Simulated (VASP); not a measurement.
# MgI₂, relaxation of the atoms: which settings are enough?

MgI₂, P1 (no. 1), 3 atoms in the cell. R2SCAN; PAW potentials I, Mg (PBE set). VASP 6.6.1.

Wanted: energy within 0.5 meV/atom; shortest distances from each atom, periodic images included within 0.002 Å.

What the run is for: geometry; Accuracy asked: tight.

POSCAR:
```
MgI2
1.0
    4.1400000000      0.0000000000      0.0000000000
   -2.0700000000      3.5853451717      0.0000000000
    0.0000000000      0.0000000000      6.8800000000
I Mg
2 1
Direct
    0.6683560000      0.3282420000      0.7454750000
    0.3338250000      0.6665270000      0.2430980000
    0.0075120000     -0.0008390000      0.0095680000
```

The series start from Plane-wave cutoff (eV): 260; k-point mesh: 4 × 4 × 2; Ionic threshold (EDIFFG): -0.01; Electronic threshold (eV): 1e-6; Precision mode (PREC): Accurate; Electronic steps between moves: NELMIN=4 ALGO=Normal. Each series keeps the choices made before it, and each single choice may use up half of a tolerance.

## Plane-wave cutoff (eV)

| Plane-wave cutoff (eV) | Energy less reference (meV/atom) | Shortest distances from each atom, periodic images included, largest deviation (Å) | SCF iterations | Time (s) |
|---|---|---|---|---|
| 180 | 0.56 | 0.0010 | 76 | 101 |
| 200 | 2.39 | 0.0003 | 76 | 103 |
| 230 | 2.72 | 0.0006 | 76 | 143 |
| 260 | 2.40 | 0.0006 | 76 | 117 |
| 320 | 1.52 | 0.0005 | 74 | 124 |
| 400 | 0.68 | 0.0002 | 74 | 213 |
| 500 (reference) | 0.00 | 0.0000 | 76 | 308 |

Chosen: 500; the next looser run is off by more than half of the tolerance, so convergence isn't shown beyond this value.

## k-point mesh

| k-point mesh | Energy less reference (meV/atom) | Shortest distances from each atom, periodic images included, largest deviation (Å) | SCF iterations | Time (s) |
|---|---|---|---|---|
| 2 × 2 × 1 | 263.34 | 0.0156 | 70 | 109 |
| 3 × 3 × 2 | 40.82 | 0.0069 | 73 | 198 |
| 4 × 4 × 2 | 6.65 | 0.0015 | 76 | 308 |
| 5 × 5 × 3 | 1.14 | 0.0002 | 75 | 443 |
| 6 × 6 × 4 (reference) | 0.00 | 0.0000 | 74 | 837 |

Chosen: 6 × 6 × 4; the next looser run is off by more than half of the tolerance, so convergence isn't shown beyond this value.

## Ionic threshold (EDIFFG)

| Ionic threshold (EDIFFG) | Energy less reference (meV/atom) | Shortest distances from each atom, periodic images included, largest deviation (Å) | SCF iterations | Time (s) |
|---|---|---|---|---|
| -0.1 | 0.22 | 0.0151 | 53 | 607 |
| -0.05 | 0.03 | 0.0054 | 60 | 642 |
| -0.02 | 0.03 | 0.0054 | 60 | 632 |
| -0.01 | 0.00 | 0.0024 | 74 | 837 |
| -0.005 | 0.00 | 0.0009 | 82 | 1063 |
| -0.002 (reference) | 0.00 | 0.0000 | 94 | 1084 |

Chosen: -0.005, the loosest value from which every tighter one stays within half of the tolerance.

## All choices together

| Input | Energy less reference (meV/atom) | Shortest distances from each atom, periodic images included, largest deviation (Å) | Time (s) |
|---|---|---|---|
| the program's defaults (naive) | 8.25 | 0.0093 | 11 |
| chosen settings | 0.00 | 0.0009 | 1063 |
| reference settings throughout | 0.00 | 0.0000 | 1084 |

The chosen settings stay within the tolerance of the reference run, but the reference itself isn't shown to be converged in: Plane-wave cutoff (eV), k-point mesh, Electronic threshold (eV).

## The input

INCAR:
```
SYSTEM = MgI2
METAGGA = R2SCAN ; ISMEAR = 0
SIGMA = 0.03 ; LWAVE = .False.
LCHARG = .False. ; ISIF = 2
NSW = 120 ; PREC = Accurate
LASPH = .True. ; LREAL = .False.
ALGO = Normal ; EDIFF = 1E-6
NELM = 120 ; GGA_COMPAT = .False.
IBRION = 2 ; EDIFFG = -0.005
NELMIN = 4 ; ENCUT = 500
EFERMI = MIDGAP ; LMIXTAU = .True.
```

KPOINTS:
```
Automatic mesh
0
Gamma
  6 6 4
  0 0 0
```

Commands:
```
cat potpaw_PBE.64/I/POTCAR potpaw_PBE.64/Mg/POTCAR > POTCAR
mpirun -np 1 vasp_std > vasp.out
```

The chosen input took VASP 6.6.1 1063 s on 1 core (Intel Xeon 6975P-C (Granite Rapids)), a shared host.

## An input that fails: force threshold below the noise of the forces

It ends without the result that was asked for.

Changes against the starting input:
```
- NSW = 120
- PREC = Accurate
- EDIFF = 1e-06
- NELM = 120
- EDIFFG = -0.01
- NELMIN = 4
+ NSW = 30
+ PREC = Low
+ EDIFF = 0.001
+ NELM = 95
+ EDIFFG = -0.0001
```
